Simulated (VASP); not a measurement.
## Sb2Pd: cell size against the level of theory

Aim: relax Sb2Pd at several levels and hold each cell against experiment. The levels: LDA, PBEsol, r2SCAN, r2SCAN + rVV10, r2SCAN + D4, SCAN and optB88-vdW. The start is a cell from a database of measured crystal structures.

Main program and level: VASP 6.6.1; LDA; plane waves and PAW (Sb, Pd), in the first sound run; inputs show where later runs differ.

**Measured values to reproduce.**

“Fermions and bosons in nonsymmorphic PdSb2 with sixfold degeneracy” (2019, arxiv:1904.08014) reports for PdSb2, pyrite-type cubic, by powder X-ray diffraction (crushed flux-grown single crystals, 300 K): lattice constant a (cubic lattice parameter) 6.464 Å [room-temperature powder XRD on crushed flux-grown crystals].

This is a report of a sequence of runs, with most program output left out.

### 1. The starting structure

Before any relaxation, the start is as follows. Symmetry: Pa-3, No. 205, cubic system. The conventional cell has a = 6.458 Å, b = 6.458 Å, c = 6.458 Å, α = 90.00°, β = 90.00°, γ = 90.00°. Nearest to Sb lie 3 Pd at 2.67 Å and 1 Sb at 2.89 Å. Nearest to Pd lie 6 Sb at 2.67 Å. Farther neighbours are not listed.

Coordinates:

```cif
data_structure
_symmetry_space_group_name_H-M 'Pa-3'
_symmetry_Int_Tables_number 205
_cell_length_a 6.4584
_cell_length_b 6.4584
_cell_length_c 6.4584
_cell_angle_alpha 90.000
_cell_angle_beta 90.000
_cell_angle_gamma 90.000
_cell_volume 269.39
loop_
_atom_site_label
_atom_site_type_symbol
_atom_site_symmetry_multiplicity
_atom_site_Wyckoff_symbol
_atom_site_fract_x
_atom_site_fract_y
_atom_site_fract_z
_atom_site_occupancy
Sb1 Sb 8 c 0.37100 0.37100 0.37100 1
Pd1 Pd 4 a 0.00000 0.00000 0.00000 1
```

### 2. Relaxation with LDA

The start need not lie at this functional's minimum. ISIF = 3 frees volume, shape and positions, and EDIFFG sets the threshold on forces and stress at which the search stops. LDA, the lowest rung, knows the local density alone.

Input file INCAR:

```
SYSTEM = Sb2Pd
PREC = Accurate
ENCUT = 520
EDIFF = 1E-06
NELM = 100
ISMEAR = -1
SIGMA = 0.05
LREAL = .FALSE.
ALGO = Normal
GGA = CA
NBANDS = 52
LASPH = .TRUE.
LORBIT = 11
LWAVE = .FALSE.
LCHARG = .FALSE.
KPAR = 8
IBRION = 2
NSW = 60
ISIF = 3
EDIFFG = -0.01
```

Input file POSCAR:

```
Sb2Pd
1.0
    6.4584000000      0.0000000000      0.0000000000
    0.0000000000      6.4584000000      0.0000000000
    0.0000000000      0.0000000000      6.4584000000
Sb Pd
8 4
Direct
    0.3710000000      0.3710000000      0.3710000000
    0.1290000000      0.6290000000      0.8710000000
    0.8710000000      0.1290000000      0.6290000000
    0.6290000000      0.8710000000      0.1290000000
    0.6290000000      0.6290000000      0.6290000000
    0.8710000000      0.3710000000      0.1290000000
    0.1290000000      0.8710000000      0.3710000000
    0.3710000000      0.1290000000      0.8710000000
    0.0000000000      0.0000000000      0.0000000000
    0.5000000000      0.0000000000      0.5000000000
    0.5000000000      0.5000000000      0.0000000000
    0.0000000000      0.5000000000      0.5000000000
```

Input file KPOINTS:

```
Automatic mesh
0
Gamma
4 4 4
0 0 0
```

PAW data sets: Sb and Pd (PBE family, release 64).

Command:

```console
mpirun -np 8 vasp_std
```

Elapsed: 60 s, on 8 MPI ranks of AMD EPYC 9R45, shared host; peak memory 2.9 GiB; 7.4 min of CPU time.

The k-mesh is coarse for a metal. The PAW data sets were made with PBE, though LDA sets exist; this is a small mismatch. The run keeps the 24 symmetry operations of its start, so it cannot find a distortion of lower symmetry.

Step by step:

| step | energy less that of the first step (eV) | largest force (eV/Å) | pressure (GPa) | volume (Å³) |
| --- | --- | --- | --- | --- |
| 1 | 0.0000 | 0.1852 | -1.63 | 269.39 |
| 2 | 0.0009 | 0.0568 | 2.11 | 260.56 |
| 3 | -0.0264 | 0.1243 | 0.14 | 264.95 |
| 4 | -0.0309 | 0.0586 | 0.08 | 265.21 |
| 5 | -0.0321 | 0.0082 | 0.02 | 265.40 |

| conventional cell, symmetrised | before | after | change |
| --- | --- | --- | --- |
| a (Å) | 6.458 | 6.426 | -0.5 % |
| b (Å) | 6.458 | 6.426 | -0.5 % |
| c (Å) | 6.458 | 6.426 | -0.5 % |
| volume (Å³/atom) | 22.45 | 22.12 | -1.5 % |

The atoms that moved most (Å, as changes of fractional coordinates times the final cell):

| atom | dx | dy | dz | length |
| --- | --- | --- | --- | --- |
| Sb1 | 0.008 | 0.008 | 0.008 | 0.015 |
| Sb2 | -0.008 | -0.008 | 0.008 | 0.015 |
| Sb3 | 0.008 | -0.008 | -0.008 | 0.015 |
| Sb4 | -0.008 | 0.008 | -0.008 | 0.015 |
| Sb5 | -0.008 | -0.008 | -0.008 | 0.015 |
| Sb6 | 0.008 | 0.008 | -0.008 | 0.015 |
| Sb7 | -0.008 | 0.008 | 0.008 | 0.015 |
| Sb8 | 0.008 | -0.008 | 0.008 | 0.015 |

The relaxed structure:

```xyz
12
Lattice="6.4264 0.0000 0.0000 0.0000 6.4264 0.0000 0.0000 0.0000 6.4264" Properties=species:S:1:pos:R:3 pbc="T T T"
Sb    2.3926    2.3926    2.3926
Sb    0.8206    4.0338    5.6058
Sb    5.6058    0.8206    4.0338
Sb    4.0338    5.6058    0.8206
Sb    4.0338    4.0338    4.0338
Sb    5.6058    2.3926    0.8206
Sb    0.8206    5.6058    2.3926
Sb    2.3926    0.8206    5.6058
Pd    0.0000    0.0000    0.0000
Pd    3.2132    0.0000    3.2132
Pd    3.2132    3.2132    0.0000
Pd    0.0000    3.2132    3.2132
```

Numbers from this step:

* electrons: 80
* bands: 52
* irreducible k points: 11
* symmetry operations: 24
* free energy (TOTEN): -69.4844 eV
* energy at zero smearing: -69.4728 eV
* Fermi energy: 8.795 eV
* pressure: 0.02203 GPa
* metallic: yes
* SCF cycles over all ionic steps: 44

It ends with a largest force of 0.008 eV/Å and a pressure of 0.02 GPa. The volume lies -1.5 % from that of the database's start, which holds the thermal and zero-point expansion of its experiment. The conventional cell has a = 6.426 Å.

### 3. Relaxation with PBEsol

This step: PBEsol; plane waves and PAW (Sb, Pd) (VASP 6.6.1).

PBEsol restores the gradient expansion of exchange and is tuned for the cells of solids.

Edit INCAR of step 2 so:

```diff
@@ -9,3 +9,3 @@
 ALGO = Normal
-GGA = CA
+GGA = PS
 NBANDS = 52
```

POSCAR is that of step 2.

KPOINTS is that of step 2.

Command:

```console
mpirun -np 8 vasp_std
```

Run time: 74 s. Hardware: 8 MPI ranks; peak memory 3.4 GiB; 9.2 min of CPU time.

The PAW data sets were made with PBE, which is usual practice but a small mismatch for other functionals.

Step by step:

| step | energy less that of the first step (eV) | largest force (eV/Å) | pressure (GPa) | volume (Å³) |
| --- | --- | --- | --- | --- |
| 1 | 0.0000 | 0.1699 | 0.17 | 269.39 |
| 2 | -0.0084 | 0.0852 | -0.16 | 270.33 |
| 3 | -0.0097 | 0.0291 | -0.37 | 270.94 |
| 4 | -0.0095 | 0.0438 | 0.37 | 269.13 |
| 5 | -0.0111 | 0.0054 | -0.02 | 270.06 |

| conventional cell, symmetrised | before | after | change |
| --- | --- | --- | --- |
| a (Å) | 6.458 | 6.464 | +0.1 % |
| b (Å) | 6.458 | 6.464 | +0.1 % |
| c (Å) | 6.458 | 6.464 | +0.1 % |
| volume (Å³/atom) | 22.45 | 22.51 | +0.3 % |

The atoms that moved most (Å, as changes of fractional coordinates times the final cell):

| atom | dx | dy | dz | length |
| --- | --- | --- | --- | --- |
| Sb1 | 0.009 | 0.009 | 0.009 | 0.016 |
| Sb2 | -0.009 | -0.009 | 0.009 | 0.016 |
| Sb3 | 0.009 | -0.009 | -0.009 | 0.016 |
| Sb4 | -0.009 | 0.009 | -0.009 | 0.016 |
| Sb5 | -0.009 | -0.009 | -0.009 | 0.016 |
| Sb6 | 0.009 | 0.009 | -0.009 | 0.016 |
| Sb7 | -0.009 | 0.009 | 0.009 | 0.016 |
| Sb8 | 0.009 | -0.009 | 0.009 | 0.016 |

Final coordinates:

```
Sb Pd
1.0
     6.46381    0.00000    0.00000
     0.00000    6.46381    0.00000
     0.00000    0.00000    6.46381
Sb Pd
8 4
Cartesian
  2.4074 2.4074 2.4074
  0.8245 4.0564 5.6393
  5.6393 0.8245 4.0564
  4.0564 5.6393 0.8245
  4.0564 4.0564 4.0564
  5.6393 2.4074 0.8245
  0.8245 5.6393 2.4074
  2.4074 0.8245 5.6393
  0.0000 0.0000 0.0000
  3.2319 0.0000 3.2319
  3.2319 3.2319 0.0000
  0.0000 3.2319 3.2319
```

This step gave:

```yaml
free_energy_toten: -65.0347 eV
energy_at_zero_smearing: -65.0234 eV
fermi_energy: 8.682 eV
pressure: -0.02145 GPa
scf_cycles_over_all_ionic_steps: 46
```

It ends at 22.51 Å³/atom, +0.3 % from the start, with -0.02 GPa left. The conventional cell has a = 6.464 Å.

### 4. Relaxation with r2SCAN

This step: r2SCAN; plane waves and PAW (Sb, Pd) (VASP 6.6.1).

r2SCAN adds the kinetic-energy density, costs more than a GGA and is run with LASPH.

Edit INCAR of step 3 so:

```diff
@@ -9,5 +9,5 @@
 ALGO = Normal
-GGA = PS
+METAGGA = R2SCAN
+LASPH = .TRUE.
 NBANDS = 52
-LASPH = .TRUE.
 LORBIT = 11
```

POSCAR is that of step 3.

KPOINTS is that of step 3.

Command:

```console
mpirun -np 8 vasp_std
```

The job ended after 4.5 min (8 MPI ranks; peak memory 3.6 GiB).

Relaxation path:

| step | energy less that of the first step (eV) | largest force (eV/Å) | pressure (GPa) | volume (Å³) |
| --- | --- | --- | --- | --- |
| 1 | 0.0000 | 0.3412 | 2.97 | 269.39 |
| 2 | -0.0277 | 0.2148 | -2.79 | 285.94 |
| 3 | -0.0908 | 0.2680 | -0.34 | 278.20 |
| 4 | -0.1120 | 0.1216 | -0.14 | 277.82 |
| 5 | -0.1171 | 0.0022 | 0.02 | 277.53 |

| conventional cell, symmetrised | before | after | change |
| --- | --- | --- | --- |
| a (Å) | 6.458 | 6.523 | +1.0 % |
| b (Å) | 6.458 | 6.523 | +1.0 % |
| c (Å) | 6.458 | 6.523 | +1.0 % |
| volume (Å³/atom) | 22.45 | 23.13 | +3.0 % |

The atoms that moved most (Å, as changes of fractional coordinates times the final cell):

| atom | dx | dy | dz | length |
| --- | --- | --- | --- | --- |
| Sb5 | -0.018 | -0.018 | -0.018 | 0.032 |
| Sb2 | -0.018 | -0.018 | 0.018 | 0.032 |
| Sb4 | -0.018 | 0.018 | -0.018 | 0.032 |
| Sb3 | 0.018 | -0.018 | -0.018 | 0.032 |
| Sb7 | -0.018 | 0.018 | 0.018 | 0.032 |
| Sb6 | 0.018 | 0.018 | -0.018 | 0.032 |
| Sb8 | 0.018 | -0.018 | 0.018 | 0.032 |
| Sb1 | 0.018 | 0.018 | 0.018 | 0.032 |

The relaxed structure:

```cif
data_structure
_symmetry_space_group_name_H-M 'P 1'
_symmetry_Int_Tables_number 1
_cell_length_a 6.5229
_cell_length_b 6.5229
_cell_length_c 6.5229
_cell_angle_alpha 90.000
_cell_angle_beta 90.000
_cell_angle_gamma 90.000
_cell_volume 277.53
loop_
_atom_site_label
_atom_site_type_symbol
_atom_site_fract_x
_atom_site_fract_y
_atom_site_fract_z
_atom_site_occupancy
Sb1 Sb 0.37383 0.37383 0.37383 1
Sb2 Sb 0.12617 0.62617 0.87383 1
Sb3 Sb 0.87383 0.12617 0.62617 1
Sb4 Sb 0.62617 0.87383 0.12617 1
Sb5 Sb 0.62617 0.62617 0.62617 1
Sb6 Sb 0.87383 0.37383 0.12617 1
Sb7 Sb 0.12617 0.87383 0.37383 1
Sb8 Sb 0.37383 0.12617 0.87383 1
Pd9 Pd 0.00000 0.00000 0.00000 1
Pd10 Pd 0.50000 0.00000 0.50000 1
Pd11 Pd 0.50000 0.50000 0.00000 1
Pd12 Pd 0.00000 0.50000 0.50000 1
```

It ends at 23.13 Å³/atom, +3.0 % from the start, with 0.02 GPa left. The conventional cell has a = 6.523 Å.

### 5. Relaxation with r2SCAN + rVV10

This step: r2SCAN with rVV10; plane waves and PAW (Sb, Pd) (VASP 6.6.1).

LUSE_VDW switches on a nonlocal correlation term for dispersion.

Edit INCAR of step 4 so:

```diff
@@ -10,2 +10,6 @@
 METAGGA = R2SCAN
+LUSE_VDW = .TRUE.
+IVDW_NL = 2
+BPARAM = 11.95
+CPARAM = 0.0093
 LASPH = .TRUE.
```

POSCAR is that of step 4.

KPOINTS is that of step 4.

Command:

```console
mpirun -np 8 vasp_std
```

Run time: 9.6 min. Hardware: 8 MPI ranks; peak memory 6.7 GiB.

Step by step:

| step | energy less that of the first step (eV) | largest force (eV/Å) | pressure (GPa) | volume (Å³) |
| --- | --- | --- | --- | --- |
| 1 | 0.0000 | 0.3258 | 2.00 | 269.39 |
| 2 | -0.0250 | 0.1869 | -2.03 | 280.49 |
| 3 | -0.0507 | 0.2426 | -0.43 | 275.77 |
| 4 | -0.0693 | 0.0911 | -0.15 | 275.18 |
| 5 | -0.0721 | 0.0024 | 0.01 | 274.86 |

| conventional cell, symmetrised | before | after | change |
| --- | --- | --- | --- |
| a (Å) | 6.458 | 6.502 | +0.7 % |
| b (Å) | 6.458 | 6.502 | +0.7 % |
| c (Å) | 6.458 | 6.502 | +0.7 % |
| volume (Å³/atom) | 22.45 | 22.91 | +2.0 % |

The atoms that moved most (Å, as changes of fractional coordinates times the final cell):

| atom | dx | dy | dz | length |
| --- | --- | --- | --- | --- |
| Sb1 | 0.017 | 0.017 | 0.017 | 0.029 |
| Sb6 | 0.017 | 0.017 | -0.017 | 0.029 |
| Sb8 | 0.017 | -0.017 | 0.017 | 0.029 |
| Sb7 | -0.017 | 0.017 | 0.017 | 0.029 |
| Sb4 | -0.017 | 0.017 | -0.017 | 0.029 |
| Sb3 | 0.017 | -0.017 | -0.017 | 0.029 |
| Sb2 | -0.017 | -0.017 | 0.017 | 0.029 |
| Sb5 | -0.017 | -0.017 | -0.017 | 0.029 |

The relaxed structure:

```xyz
12
Lattice="6.5019 0.0000 0.0000 0.0000 6.5019 0.0000 0.0000 0.0000 6.5019" Properties=species:S:1:pos:R:3 pbc="T T T"
Sb    2.4291    2.4291    2.4291
Sb    0.8218    4.0728    5.6801
Sb    5.6801    0.8218    4.0728
Sb    4.0728    5.6801    0.8218
Sb    4.0728    4.0728    4.0728
Sb    5.6801    2.4291    0.8218
Sb    0.8218    5.6801    2.4291
Sb    2.4291    0.8218    5.6801
Pd    0.0000    0.0000    0.0000
Pd    3.2509    0.0000    3.2509
Pd    3.2509    3.2509    0.0000
Pd    0.0000    3.2509    3.2509
```

It ends at 22.91 Å³/atom, +2.0 % from the start, with 0.01 GPa left. The conventional cell has a = 6.502 Å. Against plain r2SCAN, the dispersion term moves a by -0.3 %.

### 6. Relaxation with r2SCAN + D4

This step: r2SCAN with D4; plane waves and PAW (Sb, Pd) (VASP 6.6.1).

A dispersion term adds the long-range attraction that semilocal functionals lack. D4 lets the coefficients depend on atomic charges too.

Edit INCAR of step 5 so:

```diff
@@ -10,6 +10,7 @@
 METAGGA = R2SCAN
-LUSE_VDW = .TRUE.
-IVDW_NL = 2
-BPARAM = 11.95
-CPARAM = 0.0093
+IVDW = 13
+VDW_S6 = 1
+VDW_S8 = 0.6018749
+VDW_A1 = 0.51559235
+VDW_A2 = 5.77342911
 LASPH = .TRUE.
```

POSCAR is that of step 5.

KPOINTS is that of step 5.

Command:

```console
mpirun -np 8 vasp_std
```

The job ended after 4 min (8 MPI ranks; peak memory 3.6 GiB; 30 min of CPU time).

It ends at 22.86 Å³/atom, +1.8 % from the start, with 0.01 GPa left. The conventional cell has a = 6.498 Å. Against plain r2SCAN, the dispersion term moves a by -0.4 %.

### 7. Relaxation with SCAN

This step: SCAN; plane waves and PAW (Sb, Pd) (VASP 6.6.1).

SCAN adds the kinetic-energy density; it is numerically more delicate than r2SCAN.

Edit INCAR of step 6 so:

```diff
@@ -9,8 +9,3 @@
 ALGO = Normal
-METAGGA = R2SCAN
-IVDW = 13
-VDW_S6 = 1
-VDW_S8 = 0.6018749
-VDW_A1 = 0.51559235
-VDW_A2 = 5.77342911
+METAGGA = SCAN
 LASPH = .TRUE.
```

POSCAR is that of step 6.

KPOINTS is that of step 6.

Command:

```console
mpirun -np 8 vasp_std
```

Elapsed: 4.5 min, on 8 MPI ranks; peak memory 3.6 GiB.

It ends at 22.68 Å³/atom, +1.0 % from the start, with 0.00 GPa left. The conventional cell has a = 6.481 Å.

### 8. Relaxation with optB88-vdW

This step: optB88-vdW; plane waves and PAW (Sb, Pd) (VASP 6.6.1).

optB88-vdW pairs nonlocal correlation with a B88-type exchange refitted to the binding of molecular dimers.

Edit INCAR of step 7 so:

```diff
@@ -9,3 +9,7 @@
 ALGO = Normal
-METAGGA = SCAN
+GGA = BO
+AGGAC = 0
+LUSE_VDW = .TRUE.
+PARAM1 = 0.1833333333
+PARAM2 = 0.22
 LASPH = .TRUE.
```

POSCAR is that of step 7.

KPOINTS is that of step 7.

Command:

```console
mpirun -np 8 vasp_std
```

Run time: 10 min. Hardware: 8 MPI ranks; peak memory 7.7 GiB.

It ends at 23.74 Å³/atom, +5.7 % from the start, with 0.00 GPa left. The conventional cell has a = 6.580 Å.

### 9. The cells as a table

This step: relaxed cells at several levels; plane waves and PAW (VASP 6.6.1).

Derived from the runs above.

Lengths are those of the conventional cell; cost is the wall time of each run, as given at its step, times its ranks, without the set-up around it. Results by level, by row:

| level | volume (Å³/atom) | change from the start (%) | a (Å) | cost (core minutes) |
| --- | --- | --- | --- | --- |
| LDA | 22.12 | -1.5 | 6.426 | 8 |
| PBEsol | 22.51 | 0.3 | 6.464 | 9.87 |
| r2SCAN | 23.13 | 3 | 6.523 | 35.7 |
| r2SCAN + rVV10 | 22.91 | 2 | 6.502 | 77.1 |
| r2SCAN + D4 | 22.86 | 1.8 | 6.498 | 31.7 |
| SCAN | 22.68 | 1 | 6.481 | 36.3 |
| optB88-vdW | 23.74 | 5.7 | 6.58 | 81.9 |

### 10. Outcome

```yaml
volume_lda: 22.12 Å³/atom
volume_pbesol: 22.51 Å³/atom
volume_r2scan: 23.13 Å³/atom
volume_r2scan_rvv10: 22.91 Å³/atom
volume_r2scan_d4: 22.86 Å³/atom
volume_scan: 22.68 Å³/atom
volume_optb88_vdw: 23.74 Å³/atom
```

**Reading.** For Sb2Pd the levels give volumes between 22.12 Å³/atom (LDA) and 23.74 Å³/atom (optB88-vdW), a spread of 7.3 %, while the cost of the finished runs spans a factor of 10. Within 1 % of experiment on every length: LDA, PBEsol, r2SCAN, r2SCAN + rVV10, r2SCAN + D4 and SCAN. The nearest, PBEsol, is among the cheap ones. Thermal and zero-point expansion, often some tenths of a per cent in length, bear on this order: with the measured lengths lowered by an assumed 0.4 % the nearest becomes LDA. The costs hold the number of ionic steps as well as the price of the functional. Adding rVV10 to r2SCAN changes the volume by -1.0 % (a by -0.3 %). Adding D4 to r2SCAN changes the volume by -1.2 % (a by -0.4 %). Within 0.02 Å all end in space group Pa-3; the runs can't lower the symmetry of the start. The k-sampling is coarse for a metal, so the Fermi level, pressures and the shape of the cell carry errors. Each is a single relaxation on the plane waves of the start cell, so larger changes of volume carry a basis-set error that was not tested here.

Calculation against experiment:

```
              quantity  measured             LDA          PBEsol          r2SCAN  r2SCAN + rVV10     r2SCAN + D4            SCAN      optB88-vdW
lattice constant a (Å)     6.464  6.426 (-0.6 %)  6.464 (-0.0 %)  6.523 (+0.9 %)  6.502 (+0.6 %)  6.498 (+0.5 %)  6.481 (+0.3 %)  6.580 (+1.8 %)
```

Measured values from arxiv:1904.08014 (2019).

Verdict: For the lattice constant a, of the levels listed nearest comes PBEsol (-0.0 %, good agreement) and farthest optB88-vdW (+1.8 %, a clear miss). The grades are ours: good and fair within 0.7 and 1.5 % for the lattice constant a. For lattice constants the calculation has a static lattice, without zero-point motion or thermal expansion (measured at up to 300 K).

[Lines on the potential files, build, host, timing and source positions are cut from VASP's logs without a mark.]

[Logs are printed without paths, hosts, clocks, repeated set-up lines and the standing remarks that a program may print on its own settings, such as how far it seeks lower states.]

[Hosts, paths, dates, database ids (printed as entryN), source tags and the programs' standing remarks are cut or masked in the printed files.]

[A measured line is paired with the nearest computed mode of its activity, which favours agreement.]

[In band tables of VASP the shares of atoms and orbitals are scaled to a sum of 1 inside the atoms' spheres.]
